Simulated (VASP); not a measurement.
# NaHg2 (P6/mmm) in VASP: further runs

NaHg2 is run at these levels: r2SCAN; tasks: single point.

All numbers are computed with VASP 6.6.1; they aren't measurements. Logs are shortened: lines on timing, memory, paths and dates and some standing lists are left out, and cuts for length are marked.

### Step 1. The cell of the first run

The structure is hexagonal, space group P6/mmm (No. 191). The conventional cell has a = 5.073 Å, b = 5.073 Å, c = 3.259 Å, α = 90.00°, β = 90.00°, γ = 120.00°. Within 4.3 Å of Na (site symmetry 6/mmm) lie 2 Na at 3.26 Å and 12 Hg at 3.35 Å. Hg (site symmetry -6m2) has 5 Hg at 2.93 to 3.26 Å and 6 Na at 3.35 Å within 3.9 Å.

### Step 2. Single point, r2SCAN

POSCAR

```
NaHg2
1.0
    5.0733106532      0.0000000000      0.0000000000
   -2.5366553266      4.3936161535      0.0000000000
    0.0000000000      0.0000000000      3.2588631406
Na Hg
1 2
Direct
    0.0000000000      0.0000000000      0.0000000000
    0.3333333333      0.6666666667      0.5000000000
    0.6666666667      0.3333333333      0.5000000000
```

INCAR.step1

```
SYSTEM = NaHg2
PREC     = Accurate       ! precision mode
ENCUT    = 520            ! plane-wave cutoff, eV
ISMEAR   = 1              ! smearing method
SIGMA    = 0.1            ! smearing width, eV
LREAL    = .FALSE.        ! projectors in reciprocal space
LASPH    = .TRUE.         ! aspherical terms in the spheres
NELM     = 100            ! most SCF steps
NBANDS   = 22             ! bands
GGA      = PE             ! functional
ALGO     = Normal         ! electronic algorithm
EDIFF    = 1E-4           ! SCF threshold, eV
LWAVE    = .TRUE.         ! write WAVECAR
LCHARG   = .FALSE.        ! write CHGCAR
```

INCAR.step2

```
SYSTEM = NaHg2
PREC     = Accurate       ! precision mode
ENCUT    = 520            ! plane-wave cutoff, eV
EDIFF    = 1E-7           ! SCF threshold, eV
ISMEAR   = 1              ! smearing method
SIGMA    = 0.1            ! smearing width, eV
LREAL    = .FALSE.        ! projectors in reciprocal space
LASPH    = .TRUE.         ! aspherical terms in the spheres
NELM     = 100            ! most SCF steps
ALGO     = Normal         ! electronic algorithm
ISIF     = 2              ! what is computed and relaxed
LWAVE    = .FALSE.        ! write WAVECAR
LCHARG   = .TRUE.         ! write CHGCAR
METAGGA  = R2SCAN         ! meta-GGA
LMIXTAU  = .TRUE.       
LELF     = .TRUE.         ! ELF
LVHAR    = .TRUE.       
NBANDS   = 22             ! bands
ISTART   = 1
```

KPOINTS

```
Automatic mesh
0
G
  7 7 9
  0 0 0
```

Potentials or basis: VASP PAW PBE potentials, release 64 (Na_pv, Hg).

Command:

```bash
cat potpaw_PBE.64/Na_pv/POTCAR potpaw_PBE.64/Hg/POTCAR > POTCAR
cp INCAR.step1 INCAR
mpirun -np 1 vasp_std > vasp.out
cp INCAR.step2 INCAR
mpirun -np 1 vasp_std > vasp.out
```

OUTCAR:

```text
SYSTEM = NaHg2
   PREC = Accurate
   ENCUT = 520
   EDIFF = 1E-7
   ISMEAR = 1
   LREAL = .FALSE.
   LASPH = .TRUE.
   NELM = 100
   ISIF = 2
   METAGGA = R2SCAN
   ISTART = 1

 ion  position               nearest neighbor table
   1  0.000  0.000  0.000-
   2  0.333  0.667  0.500-   3 2.93   3 2.93   3 2.93
   3  0.667  0.333  0.500-   2 2.93   2 2.93   2 2.93

  LATTYP: Found a hexagonal cell.
 ALAT       =     5.0733106532
 C/A-ratio  =     0.6423543448

  Lattice vectors:

 A1 = (   5.0733106532,   0.0000000000,   0.0000000000)
 A2 = (  -2.5366553266,   4.3936161535,   0.0000000000)
 A3 = (   0.0000000000,   0.0000000000,   3.2588631406)

Analysis of symmetry for initial positions (statically):
=====================================================================
 Subroutine PRICEL returns:
 Original cell was already a primitive cell.

 Routine SETGRP: Setting up the symmetry group for a
 hexagonal supercell.

 Subroutine GETGRP returns: Found 24 space group operations
 (whereof 24 operations were pure point group operations)
 out of a pool of 24 trial point group operations.

The static configuration has the point symmetry D_6h.

Analysis of symmetry for dynamics (positions and initial velocities):
=====================================================================
 Subroutine PRICEL returns:
 Original cell was already a primitive cell.

 Routine SETGRP: Setting up the symmetry group for a
 hexagonal supercell.

 Subroutine GETGRP returns: Found 24 space group operations
 (whereof 24 operations were pure point group operations)
 out of a pool of 24 trial point group operations.

The dynamic configuration has the point symmetry D_6h.

 Subroutine INISYM returns: Found 24 space group operations
 (whereof 24 operations are pure point group operations),
 and found     1 'primitive' translations

----------------------------------------------------------------------------------------

                                     Primitive cell

  volume of cell :      72.6406

  direct lattice vectors                    reciprocal lattice vectors
     5.073310653  0.000000000  0.000000000     0.197109948  0.113801475  0.000000000
    -2.536655327  4.393616154  0.000000000     0.000000000  0.227602951  0.000000000
     0.000000000  0.000000000  3.258863141     0.000000000  0.000000000  0.306855476

[... 76 lines left out ...]
   PREC   = accura    normal or accurate (medium, high low for compatibility)
   ISTART =      1    job   : 0-new  1-cont  2-samecut
   ICHARG =      0    charge: 1-file 2-atom 10-const
   ISPIN  =      1    spin polarized calculation?
   LNONCOLLINEAR =      F non collinear calculations
   LSORBIT =      F    spin-orbit coupling
   LASPH  =      T    aspherical Exc in radial PAW
   ENCUT  =  520.0 eV  38.22 Ry    6.18 a.u.   9.43  9.43  6.06*2*pi/ulx,y,z
   NELM   =    100;   NELMIN=  2; NELMDL=  0     # of ELM steps
   EDIFF  = 0.1E-06   stopping-criterion for ELM
   LREAL  =      F    real-space projection
   EDIFFG = 0.1E-05   stopping-criterion for IOM
   NSW    =      0    number of steps for IOM
   IBRION =     -1    ionic relax: 0-MD 1-quasi-New 2-CG
   NFREE  =      0    steps in history (QN), initial steepest desc. (CG)
   ISIF   =      2    stress and relaxation
   ISYM   =      2    0-nonsym 1-usesym 2-fastsym
   POTIM  = 0.5000    time-step for ionic-motion
   TEBEG  =    0.0;   TEEND  =   0.0 temperature during run
   PSTRESS=    0.0 pullay stress
   NELECT =      31.0000    total number of electrons
   NUPDOWN=      -1.0000    fix difference up-down
   EMIN   =  10.00;   EMAX   =-10.00  energy-range for DOS
   EFERMI =   0.00;   METHOD = LEGACY
   ISMEAR =     1;   SIGMA  =   0.10  broadening in eV -4-tet -1-fermi 0-gaus
   EFERMI_NEDOS =   21; number of points for ismear=-14 and -15
   IALGO  =     38    algorithm
   IMIX   =      4    mixing-type and parameters
     AMIX     =   0.40;   BMIX     =  1.00
     AMIX_MAG =   1.60;   BMIX_MAG =  1.00
  volume/ion in A,a.u.               =      24.21       163.40
  Fermi-wavevector in a.u.,A,eV,Ry     =   1.232543  2.329169 20.669465  1.519163
  Thomas-Fermi vector in A             =   2.367309
   LORBIT       =      0    0 simple, 1 ext, 2 COOP (PROOUT), +10 PAW based schemes
   METAGGA = R2SCAN    functional components
   LHFCALC =     F    Hartree Fock is set to
   AEXX    =    0.0000 exact exchange contribution
   IVDW    =     0    specifies the selected vdW correction
   LEPSILON=     F    determine dielectric tensor
   LRPA    =     F    only Hartree local field effects (RPA)
 non-spin polarized calculation
 Methfessel and Paxton  Order N= 1 SIGMA  =   0.10
  energy-cutoff  :      520.00
  volume of cell :       72.64
 maximum number of plane-waves:      1981
 NGX is ok and might be reduce to    40
   NGX = 19   NGY = 19   NGZ = 13

 number of electron      30.9999983 magnetization

 Free energy of the ion-electron system (eV)
  ---------------------------------------------------
  ext. energy  EPLUGINS =         0.00000000
  ---------------------------------------------------
  free energy    TOTEN  =      -103.08725782 eV

  energy without entropy =     -103.08655850  energy(sigma->0) =     -103.08702472

 E-fermi :   2.2756     XC(G=0): -10.2787

 val. band max:        2.2670867444   @ k =   0.1429   0.0000   0.3333
 cond. band min:       2.4058093571   @ k =   0.4286   0.1429   0.3333
 fundamental gap:      0.1387226128
 Fermi energy:         2.2755527462

 k-point     1 :       0.0000    0.0000    0.0000
  band No.  band energies     occupation
      1     -23.4723      2.00000
      2     -23.4657      2.00000
      3     -23.4654      2.00000
      4      -6.2652      2.00000
      5      -5.8757      2.00000
      6      -5.4284      2.00000
[... 589 lines left out ...]
     21      10.3935      0.00000
     22      10.6953      0.00000

 [... further k-points ...]
[... 5 lines left out ...]
  --------------------------------------------------------------------------------------
  -------------------------------------------------------------------------------------
  Total        0.2433711      0.2433711      0.0595392      0.0000000     -0.0000000      0.0000000
  in kB        5.3678435      5.3678441      1.3132095      0.0000000     -0.0000000      0.0000000
  external PRESSURE =       4.0162990 kB  Pullay stress =       0.0000000 kB

 VOLUME and BASIS-vectors are now :
 -----------------------------------------------------------------------------
  energy-cutoff  :      520.00
  volume of cell :       72.64
      direct lattice vectors                 reciprocal lattice vectors
     5.073310653  0.000000000  0.000000000     0.197109948  0.113801475  0.000000000
    -2.536655327  4.393616154  0.000000000     0.000000000  0.227602951  0.000000000
     0.000000000  0.000000000  3.258863141     0.000000000  0.000000000  0.306855476

 POSITION                                       TOTAL-FORCE (eV/Angst)
 -----------------------------------------------------------------------------------
      0.00000      0.00000      0.00000         0.000000      0.000000     -0.000000
     -0.00000      2.92908      1.62943        -0.000000      0.000000      0.000000
      2.53666      1.46454      1.62943         0.000000     -0.000000     -0.000000
 -----------------------------------------------------------------------------------
    total drift:                                0.000000     -0.000000      0.000000

  FREE ENERGIE OF THE ION-ELECTRON SYSTEM (eV)
  ---------------------------------------------------
  free  energy   TOTEN  =      -103.0872578232 eV

  energy  without entropy=     -103.0865585035  energy(sigma->0) =     -103.08702472
```

OSZICAR.step1:

```text
N       E                     dE             d eps       ncg     rms          rms(c)
DAV:   1     0.267109779597E+03    0.26711E+03   -0.15252E+04  1798   0.144E+03
DAV:   2     0.794368080606E+01   -0.25917E+03   -0.24388E+03  1778   0.403E+02
DAV:   3    -0.244185336158E+01   -0.10386E+02   -0.10294E+02  2136   0.877E+01
DAV:   4    -0.253633821803E+01   -0.94485E-01   -0.94462E-01  1874   0.815E+00
DAV:   5    -0.253744537197E+01   -0.11072E-02   -0.11071E-02  2126   0.830E-01    0.400E+00
DAV:   6    -0.237841210023E+01    0.15903E+00   -0.41237E-01  2024   0.592E+00    0.324E+00
DAV:   7    -0.237002630996E+01    0.83858E-02   -0.33994E-02  1952   0.131E+00    0.186E+00
DAV:   8    -0.236895290017E+01    0.10734E-02   -0.34832E-03  1934   0.584E-01    0.876E-02
DAV:   9    -0.236898026820E+01   -0.27368E-04   -0.17823E-04  1374   0.131E-01
   1 F= -.23689803E+01 E0= -.23691428E+01  d E =0.487578E-03
```

Wall time 2.4 min (1 thread of Intel Xeon Platinum 8375C at 2.90GHz (Ice Lake), shared host); peak memory 0.23 GiB.

Results:

- Free energy: -103.0873 eV
- Pressure: 0.4 GPa

Stress tensor (GPa, compression positive):
```
0.54 0.00 0.00
0.00 0.54 0.00
0.00 0.00 0.13
```

Levels at points of the mesh, in eV from the Fermi level:
| k point | band 13 | band 14 | band 15 | band 16 | band 17 | band 18 |
| --- | --- | --- | --- | --- | --- | --- |
| (0.00, 0.00, 0.00) | -6.75 | -6.75 | -0.20 | 1.29 | 1.29 | 3.90 |

Caveat: the PAW data sets were made with another functional, which shifts forces and pressure a little; spin-orbit coupling is left out, which moves the levels of the heavy elements.

### Step 3. Single point, r2SCAN

This run uses another cell than the first one, of 24.84 Å³/atom, 1.026 times its volume.

POSCAR

```
NaHg2
1.0
    5.1168605142      0.0000000000      0.0000000000
   -2.5584302571      4.4313314416      0.0000000000
    0.0000000000      0.0000000000      3.2868375831
Na Hg
1 2
Direct
    0.0000000000      0.0000000000      0.0000000000
    0.3333333333      0.6666666667      0.5000000000
    0.6666666667      0.3333333333      0.5000000000
```

INCAR.step1

```
ALGO = Normal
EDIFF = 1E-4
ENCUT = 520
GGA = PE
ISMEAR = 1
LASPH = True
LCHARG = False
LREAL = False
LWAVE = True
NBANDS = 22
NELM = 60
PREC = Accurate
SIGMA = 0.1
```

INCAR.step2

```
ALGO = Normal
EDIFF = 1E-6
ENCUT = 520
ISIF = 2
ISMEAR = 1
ISTART = 1
LASPH = True
LCHARG = False
LMIXTAU = True
LREAL = False
LWAVE = False
METAGGA = R2SCAN
NBANDS = 22
NELM = 60
PREC = Accurate
SIGMA = 0.1
```

KPOINTS

```
k-points
0
Gamma
  7 7 9
```

Potentials or basis: VASP PAW PBE potentials, release 64 (Na_pv, Hg).

Command:

```bash
cat potpaw_PBE.64/Na_pv/POTCAR potpaw_PBE.64/Hg/POTCAR > POTCAR
cp INCAR.step1 INCAR
mpirun -np 1 vasp_std > vasp.out
cp INCAR.step2 INCAR
mpirun -np 1 vasp_std > vasp.out
```

It took 1.9 min on 1 thread of Intel Xeon Platinum 8375C at 2.90GHz (Ice Lake), shared host; peak memory 0.23 GiB.

Results (log left out):

- Free energy: -103.0884 eV
- Pressure: -0.3 GPa

Stress tensor (GPa, compression positive):
```
-0.19  0.00  0.00
 0.00 -0.19  0.00
 0.00  0.00 -0.45
```

Levels at points of the mesh, in eV from the Fermi level:
```csv
k point,band 13,band 14,band 15,band 16,band 17,band 18
"(0.00, 0.00, 0.00)",-6.73,-6.73,-0.32,1.29,1.29,3.82
```

Caveat: the PAW data sets were made with another functional, which shifts forces and pressure a little; spin-orbit coupling is left out, which moves the levels of the heavy elements.

### Step 4. Single point, r2SCAN

This run uses another cell than the first one, of 25.47 Å³/atom, 1.052 times its volume.

POSCAR

```
NaHg2
1.0
    5.1596814215      0.0000000000      0.0000000000
   -2.5798407108      4.4684154372      0.0000000000
    0.0000000000      0.0000000000      3.3143437789
Na Hg
1 2
Direct
    0.0000000000      0.0000000000      0.0000000000
    0.3333333333      0.6666666667      0.5000000000
    0.6666666667      0.3333333333      0.5000000000
```

INCAR.step1

```
  ALGO = Normal
  EDIFF = 1E-4
  ENCUT = 520
  GGA = PE
  ISMEAR = 1
  LASPH = True
  LCHARG = False
  LREAL = False
  LWAVE = True
  NBANDS = 22
  NELM = 80
  PREC = Accurate
  SIGMA = 0.1
```

INCAR.step2

```
  ALGO = Normal
  EDIFF = 1E-6
  ENCUT = 520
  ISIF = 2
  ISMEAR = 1
  ISTART = 1
  LASPH = True
  LCHARG = False
  LMIXTAU = True
  LREAL = False
  LWAVE = False
  METAGGA = R2SCAN
  NBANDS = 22
  NELM = 80
  PREC = Accurate
  SIGMA = 0.1
```

KPOINTS is that of step 3.

Command:

```bash
cat potpaw_PBE.64/Na_pv/POTCAR potpaw_PBE.64/Hg/POTCAR > POTCAR
cp INCAR.step1 INCAR
mpirun -np 1 vasp_std > vasp.out
cp INCAR.step2 INCAR
mpirun -np 1 vasp_std > vasp.out
```

It took 2.1 min on 1 thread of Intel Xeon Platinum 8375C at 2.90GHz (Ice Lake), shared host; peak memory 0.25 GiB.

Results (log left out):

| Property | Result |
| --- | --- |
| Free energy | -103.0804 eV |
| Pressure | -1.0 GPa |

Levels at points of the mesh, in eV from the Fermi level:
```
           k point  band 12  band 13  band 14  band 15  band 16  band 17  band 18  band 19
(0.00, 0.00, 0.00)    -7.24    -6.73    -6.73    -0.44     1.27     1.27     3.73     3.73
```

Caveat: the PAW data sets were made with another functional, which shifts forces and pressure a little; spin-orbit coupling is left out, which moves the levels of the heavy elements.

### Step 5. Overview

```csv
cell,gap on the mesh (eV),pressure (GPa)
"a = 5.073, b = 5.073, c = 3.259 Å, angles 90.0, 90.0, 120.0°, 3 atoms",none,0.4
"a = 5.117, b = 5.117, c = 3.287 Å, angles 90.0, 90.0, 120.0°, 3 atoms",none,-0.3
"a = 5.160, b = 5.160, c = 3.314 Å, angles 90.0, 90.0, 120.0°, 3 atoms",none,-1.0
```

Alike in all rows: task single point; level r2SCAN; potentials or basis VASP PAW PBE potentials, release 64 (Na_pv, Hg); no spin polarisation; k mesh 7 × 7 × 9; cutoff (eV) 520; smearing methfessel-paxton 0.1 eV.

Caveats: the PAW data sets were made with another functional, which shifts forces and pressure a little; spin-orbit coupling is left out, which moves the levels of the heavy elements.

Total energies depend on the potentials used, so only differences within one code and one set of settings carry meaning.
